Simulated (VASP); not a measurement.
# Li2SeO4 (R-3) in VASP: electric field gradients with r2SCAN

Aim: the electric field gradients of Li2SeO4 with r2SCAN.

All numbers are computed with VASP 6.6.1; they aren't measurements. Logs are shortened: lines on timing, memory, paths and dates and some standing lists are left out, and cuts for length are marked.

## (1) The cell of the first run

Symmetry: R-3, No. 148, trigonal system. Conventional cell: a = 13.238 Å, b = 13.238 Å, c = 11.744 Å, α = 90.00°, β = 90.00°, γ = 120.00°. Li (site symmetry 1) has 4 O at 1.96 to 2.08 Å within 2.6 Å. Li (site symmetry 1) has 4 O at 1.95 to 2.17 Å and 1 Se at 2.70 Å within 2.7 Å. Se (site symmetry 1) has 4 O at 1.67 to 1.68 Å within 2.2 Å. O (site symmetry 1) has 1 Se at 1.68 Å and 2 Li at 1.96 to 2.00 Å within 2.2 Å. O (site symmetry 1) has 1 Se at 1.68 Å and 2 Li at 2.05 to 2.08 Å within 2.2 Å. O (site symmetry 1) has 1 Se at 1.67 Å and 2 Li at 1.95 to 2.17 Å within 2.2 Å. Within 2.2 Å of O (site symmetry 1) lie 1 Se at 1.67 Å and 2 Li at 2.07 to 2.11 Å.

## (2) Electric field gradients, r2SCAN

Input file POSCAR:

```
Li2SeO4
1.0
    6.6191043912      3.8215417021      3.9145566566
   -6.6191043912      3.8215417021      3.9145566566
    0.0000000000     -7.6430834041      3.9145566566
Li Se O
12 6 24
Direct
    0.8094240000      0.4242000000      0.5421990000
    0.1905760000      0.5758000000      0.4578010000
    0.6820800000      0.8780100000      0.1068250000
    0.5421990000      0.8094240000      0.4242000000
    0.4242000000      0.5421990000      0.8094240000
    0.4578010000      0.1905760000      0.5758000000
    0.8780100000      0.1068250000      0.6820800000
    0.1068250000      0.6820800000      0.8780100000
    0.5758000000      0.4578010000      0.1905760000
    0.3179200000      0.1219900000      0.8931750000
    0.1219900000      0.8931750000      0.3179200000
    0.8931750000      0.3179200000      0.1219900000
    0.2479030000      0.5802900000      0.1363170000
    0.7520970000      0.4197100000      0.8636830000
    0.4197100000      0.8636830000      0.7520970000
    0.8636830000      0.7520970000      0.4197100000
    0.5802900000      0.1363170000      0.2479030000
    0.1363170000      0.2479030000      0.5802900000
    0.7537500000      0.5606440000      0.3908530000
    0.3908530000      0.7537500000      0.5606440000
    0.4506090000      0.2137700000      0.1287840000
    0.7485050000      0.1427510000      0.1755090000
    0.2462500000      0.4393560000      0.6091470000
    0.2455960000      0.5151990000      0.9399640000
    0.5606440000      0.3908530000      0.7537500000
    0.2137700000      0.1287840000      0.4506090000
    0.8572490000      0.8244910000      0.2514950000
    0.5151990000      0.9399640000      0.2455960000
    0.7862300000      0.8712160000      0.5493910000
    0.8244910000      0.2514950000      0.8572490000
    0.6091470000      0.2462500000      0.4393560000
    0.4393560000      0.6091470000      0.2462500000
    0.0600360000      0.7544040000      0.4848010000
    0.1287840000      0.4506090000      0.2137700000
    0.8712160000      0.5493910000      0.7862300000
    0.9399640000      0.2455960000      0.5151990000
    0.7544040000      0.4848010000      0.0600360000
    0.4848010000      0.0600360000      0.7544040000
    0.2514950000      0.8572490000      0.8244910000
    0.5493910000      0.7862300000      0.8712160000
    0.1755090000      0.7485050000      0.1427510000
    0.1427510000      0.1755090000      0.7485050000
```

Input file INCAR.step1:

```
SYSTEM = Li2SeO4
PREC = Accurate ; ENCUT = 520
ISMEAR = -1 ; SIGMA = 0.02
LREAL = Auto ; LASPH = .TRUE.
NELM = 100 ; NBANDS = 135
GGA = PE ; ALGO = Normal
EDIFF = 1E-4 ; LWAVE = .TRUE.
LCHARG = .FALSE. ; LUSENCCL = .FALSE.
```

Input file INCAR.step2:

```
SYSTEM = Li2SeO4
PREC = Accurate ; ENCUT = 520
EDIFF = 1E-8 ; ISMEAR = -1
SIGMA = 0.02 ; LREAL = Auto
LASPH = .TRUE. ; NELM = 100
ALGO = Normal ; ISIF = 2
LWAVE = .FALSE. ; LCHARG = .FALSE.
METAGGA = R2SCAN ; LMIXTAU = .TRUE.
LEFG = .TRUE. ; NBANDS = 135
ISTART = 1 ; LUSENCCL = .FALSE.
```

Input file KPOINTS:

```
regular mesh
0
G
  3 3 3
  0 0 0
```

Potentials or basis: VASP PAW PBE potentials, release 64 (Li_sv, Se, O).

The run is started by

```console
> cat potpaw_PBE.64/Li_sv/POTCAR potpaw_PBE.64/Se/POTCAR potpaw_PBE.64/O/POTCAR > POTCAR
> cp INCAR.step1 INCAR
> mpirun -np 1 vasp_std > vasp.out
> cp INCAR.step2 INCAR
> mpirun -np 1 vasp_std > vasp.out
```

OUTCAR:

```text
SYSTEM = Li2SeO4
   PREC = Accurate
   ENCUT = 520
   EDIFF = 1E-8
   ISMEAR = -1
   LREAL = Auto
   LASPH = .TRUE.
   NELM = 100
   ISIF = 2
   METAGGA = R2SCAN
   ISTART = 1

 ion  position               nearest neighbor table
   1  0.809  0.424  0.542-  19 1.96  31 2.00  36 2.07  35 2.08
   2  0.191  0.576  0.458-  23 1.96  20 2.00  33 2.07  34 2.08
   3  0.682  0.878  0.107-  27 1.95  40 2.05  28 2.11  22 2.17  17 2.70
   4  0.542  0.809  0.424-  20 1.96  32 2.00  28 2.07  29 2.08
   5  0.424  0.542  0.809-  25 1.96  23 2.00  24 2.07  40 2.08
   6  0.458  0.191  0.576-  31 1.96  25 2.00  38 2.07  26 2.08
   7  0.878  0.107  0.682-  30 1.95  29 2.05  36 2.11  42 2.17  18 2.70
   8  0.107  0.682  0.878-  39 1.95  35 2.05  24 2.11  41 2.17  13 2.70
   9  0.576  0.458  0.191-  32 1.96  19 2.00  37 2.07  21 2.08
  10  0.318  0.122  0.893-  42 1.95  21 2.05  38 2.11  39 2.17  15 2.70
  11  0.122  0.893  0.318-  41 1.95  26 2.05  33 2.11  27 2.17  16 2.70
  12  0.893  0.318  0.122-  22 1.95  34 2.05  37 2.11  30 2.17  14 2.70
  13  0.248  0.580  0.136-  24 1.67  41 1.67  32 1.68  34 1.68   8 2.70
  14  0.752  0.420  0.864-  37 1.67  30 1.67  25 1.68  35 1.68  12 2.70
  15  0.420  0.864  0.752-  38 1.67  39 1.67  20 1.68  40 1.68  10 2.70
  16  0.864  0.752  0.420-  33 1.67  27 1.67  19 1.68  29 1.68  11 2.70
  17  0.580  0.136  0.248-  28 1.67  22 1.67  31 1.68  21 1.68   3 2.70
[... 23 lines left out ...]
  41  0.176  0.749  0.143-  13 1.67  11 1.95   8 2.17
  42  0.143  0.176  0.749-  18 1.67  10 1.95   7 2.17

  LATTYP: Found a trigonal (rhomboedric) cell.
 ALAT       =     8.5872275934
 COS(alpha) =    -0.1882901843

  Lattice vectors:

 A1 = (   6.6191043912,   3.8215417021,   3.9145566566)
 A2 = (  -6.6191043912,   3.8215417021,   3.9145566566)
 A3 = (   0.0000000000,  -7.6430834041,   3.9145566566)

Analysis of symmetry for initial positions (statically):
=====================================================================
 Subroutine PRICEL returns:
 Original cell was already a primitive cell.

 Routine SETGRP: Setting up the symmetry group for a
 trigonal (rhombohedral) supercell.

[... 968 lines left out ...]
    119       6.3540      0.00000
    120       6.4129      0.00000
 [bands above 120 left out]

------------------------ aborting loop because EDIFF is reached ----------------------------------------

  FORCE on cell =-STRESS in cart. coord.  units (eV):
  Direction    XX          YY          ZZ          XY          YZ          ZX
  --------------------------------------------------------------------------------------
  -------------------------------------------------------------------------------------
  Total      -16.6060171    -16.6060171    -14.5300618     -0.0000022     -0.0000000      0.0000000
  in kB      -44.7820939    -44.7820939    -39.1837841     -0.0000060     -0.0000000      0.0000000
  external PRESSURE =     -42.9159906 kB  Pullay stress =       0.0000000 kB

 VOLUME and BASIS-vectors are now :
 -----------------------------------------------------------------------------
  energy-cutoff  :      520.00
  volume of cell :      594.12
      direct lattice vectors                 reciprocal lattice vectors
     6.619104391  3.821541702  3.914556657     0.075538920  0.043612416  0.085152257
    -6.619104391  3.821541702  3.914556657    -0.075538920  0.043612416  0.085152257
     0.000000000 -7.643083404  3.914556657     0.000000000 -0.087224832  0.085152257

 POSITION                                       TOTAL-FORCE (eV/Angst)
 -----------------------------------------------------------------------------------
      2.54984      0.57027      6.95156         0.034095      0.034541     -0.063462
     -2.54984     -0.57027      4.79211        -0.034095     -0.034541      0.063462
     -1.29688      5.14548      6.52523         0.011870      0.063937     -0.036915
     -1.76879      1.92309      6.95156        -0.046961      0.012257     -0.063462
     -0.78105     -2.49336      6.95156         0.012866     -0.046797     -0.063462
      1.76879     -1.92309      4.79211         0.046961     -0.012257      0.063462
[... 34 lines left out ...]
     -3.79272      2.44010      4.17591         0.624343     -0.151696     -0.176648
     -0.21683     -4.50464      4.17591        -0.180799      0.616545     -0.176648
 -----------------------------------------------------------------------------------
    total drift:                               -0.000000      0.000000      0.000000

  FREE ENERGIE OF THE ION-ELECTRON SYSTEM (eV)
  ---------------------------------------------------
  free  energy   TOTEN  =      -319.9042883512 eV

  energy  without entropy=     -319.9042883512  energy(sigma->0) =     -319.90428835

 Electric field gradients (V/A^2)
---------------------------------------------------------------------
 ion       V_xx      V_yy      V_zz      V_xy      V_xz      V_yz
---------------------------------------------------------------------
   1      -0.596     0.986    -0.391     0.425     0.172     0.366
   2      -0.596     0.986    -0.391     0.425     0.172     0.366
   3       0.365     0.129    -0.494     0.309    -0.658     0.473
   4       0.959    -0.568    -0.391     0.472    -0.403    -0.035
   5       0.223     0.168    -0.391    -0.898     0.231    -0.332
   6       0.959    -0.568    -0.391     0.472    -0.403    -0.035
[... 34 lines left out ...]
  41     160.646   -87.777   -72.869   -63.387   -46.534    -3.958
  42     -80.566   153.434   -72.869   -75.877    26.695   -38.320
---------------------------------------------------------------------

 Electric field gradients after diagonalization (V/A^2)
 (convention: |V_zz| > |V_xx| > |V_yy|)
----------------------------------------------------------------------
 ion       V_xx      V_yy      V_zz     asymmetry (V_yy - V_xx)/ V_zz
----------------------------------------------------------------------
   1      -0.726    -0.467     1.193       0.217
   2      -0.726    -0.467     1.193       0.217
   3       0.727     0.380    -1.107       0.313
   4      -0.726    -0.467     1.193       0.217
   5      -0.726    -0.467     1.193       0.217
   6      -0.726    -0.467     1.193       0.217
[... 34 lines left out ...]
  41    -110.147   -73.420   183.567       0.200
  42    -110.147   -73.420   183.567       0.200
----------------------------------------------------------------------

           NMR quadrupolar parameters

 Cq : quadrupolar parameter    Cq=e*Q*V_zz/h
 eta: asymmetry parameters     (V_yy - V_xx)/ V_zz
 Q  : nuclear electric quadrupole moment in mb (millibarn)
----------------------------------------------------------------------
 ion       Cq(MHz)       eta       Q (mb)
----------------------------------------------------------------------
   1       0.003       0.217       1.000
   2       0.003       0.217       1.000
   3      -0.003       0.313       1.000
   4       0.003       0.217       1.000
   5       0.003       0.217       1.000
   6       0.003       0.217       1.000
[... 34 lines left out ...]
  41       0.444       0.200       1.000
  42       0.444       0.200       1.000
----------------------------------------------------------------------
```

Run time: 4.9 min. Hardware: 1 × NVIDIA H100 80GB with 1 thread of AMD EPYC 7R13 (Zen 3), shared host; peak memory 1.8 GiB.

What came out:

* Free energy: -319.9043 eV
* Largest force: 0.761 eV/Å
* Band gap on the k mesh: 4.21 eV (least direct gap 4.25 eV)
* Largest electric field gradient by atom: Li +1.2, -1.1 (each value once); Se -18.5; O +183.2, +185.3, +183.6, +182.8 (each value once) V/Å²

Forces on the atoms (eV/Å):
```
Li   0.034  0.035 -0.063
Li  -0.034 -0.035  0.063
Li   0.012  0.064 -0.037
Li  -0.047  0.012 -0.063
Li   0.013 -0.047 -0.063
Li   0.047 -0.012  0.063
Li   0.049 -0.042 -0.037
Li  -0.061 -0.022 -0.037
Li  -0.013  0.047  0.063
Li  -0.012 -0.064  0.037
Li  -0.049  0.042  0.037
Li   0.061  0.022  0.037
Se   0.044 -0.054  0.070
Se  -0.044  0.054 -0.070
Se   0.069  0.012 -0.070
Se  -0.024 -0.065 -0.070
Se  -0.069 -0.012  0.070
Se   0.024  0.065  0.070
O   -0.197  0.501  0.538
O   -0.336 -0.422  0.538
O    0.571 -0.192  0.304
O   -0.444 -0.465 -0.177
O    0.197 -0.501 -0.538
O   -0.178 -0.493  0.426
O    0.533 -0.080  0.538
O   -0.452 -0.399  0.304
O    0.181 -0.617  0.177
O   -0.338  0.401  0.426
O    0.452  0.399 -0.304
O   -0.624  0.152  0.177
O    0.336  0.422 -0.538
O   -0.533  0.080 -0.538
O   -0.516 -0.092 -0.426
O   -0.119  0.591  0.304
O    0.119 -0.591 -0.304
O    0.516  0.092  0.426
O    0.178  0.493 -0.426
O    0.338 -0.401 -0.426
O    0.444  0.465  0.177
O   -0.571  0.192 -0.304
O    0.624 -0.152 -0.177
O   -0.181  0.617 -0.177
```

Levels at points of the mesh, in eV from the valence-band top:
```
           k point  band 105  band 106  band 107  band 108  band 109  band 110  band 111  band 112
(0.00, 0.00, 0.00)     -0.10     -0.10     -0.04     -0.04      4.21      5.21      5.30      5.30
```

Electric field gradients, principal values (V/Å²):
| atom | least | middle | greatest (by size) |
| --- | --- | --- | --- |
| 1 Li | -0.467 | -0.726 | 1.193 |
| 2 Li | -0.467 | -0.726 | 1.193 |
| 3 Li | 0.380 | 0.727 | -1.107 |
| 4 Li | -0.467 | -0.726 | 1.193 |
| 5 Li | -0.467 | -0.726 | 1.193 |
| 6 Li | -0.467 | -0.726 | 1.193 |
| 7 Li | 0.380 | 0.727 | -1.107 |
| 8 Li | 0.380 | 0.727 | -1.107 |
| 9 Li | -0.467 | -0.726 | 1.193 |
| 10 Li | 0.380 | 0.727 | -1.107 |
| 11 Li | 0.380 | 0.727 | -1.107 |
| 12 Li | 0.380 | 0.727 | -1.107 |
| 13 Se | 2.170 | 16.309 | -18.479 |
| 14 Se | 2.170 | 16.309 | -18.479 |
| 15 Se | 2.170 | 16.309 | -18.479 |
| 16 Se | 2.170 | 16.309 | -18.479 |
| 17 Se | 2.170 | 16.309 | -18.479 |
| 18 Se | 2.170 | 16.309 | -18.479 |
| 19 O | -77.821 | -105.362 | 183.182 |
| 20 O | -77.821 | -105.362 | 183.182 |
| 21 O | -73.109 | -112.142 | 185.251 |
| 22 O | -73.420 | -110.147 | 183.567 |
| 23 O | -77.821 | -105.362 | 183.182 |
| 24 O | -85.823 | -97.008 | 182.831 |
| 25 O | -77.821 | -105.362 | 183.182 |
| 26 O | -73.109 | -112.142 | 185.251 |
| 27 O | -73.420 | -110.147 | 183.567 |
| 28 O | -85.823 | -97.008 | 182.831 |
| 29 O | -73.109 | -112.142 | 185.251 |
| 30 O | -73.420 | -110.147 | 183.567 |
| 31 O | -77.821 | -105.362 | 183.182 |
| 32 O | -77.821 | -105.362 | 183.182 |
| 33 O | -85.823 | -97.008 | 182.831 |
| 34 O | -73.109 | -112.142 | 185.251 |
| 35 O | -73.109 | -112.142 | 185.251 |
| 36 O | -85.823 | -97.008 | 182.831 |
| 37 O | -85.823 | -97.008 | 182.831 |
| 38 O | -85.823 | -97.008 | 182.831 |
| 39 O | -73.420 | -110.147 | 183.567 |
| 40 O | -73.109 | -112.142 | 185.251 |
| 41 O | -73.420 | -110.147 | 183.567 |
| 42 O | -73.420 | -110.147 | 183.567 |

Caveat: the cutoff is under 1.25 times the usual one of these potentials, so pressure, stress and relaxed cells hold a basis-set (Pulay) error; without QUAD_EFG the Cq values of the log hold for a quadrupole moment of 1 mb, not for the nuclei; the PAW data sets were made with another functional, which shifts forces and pressure a little. A k mesh can miss the band edges.
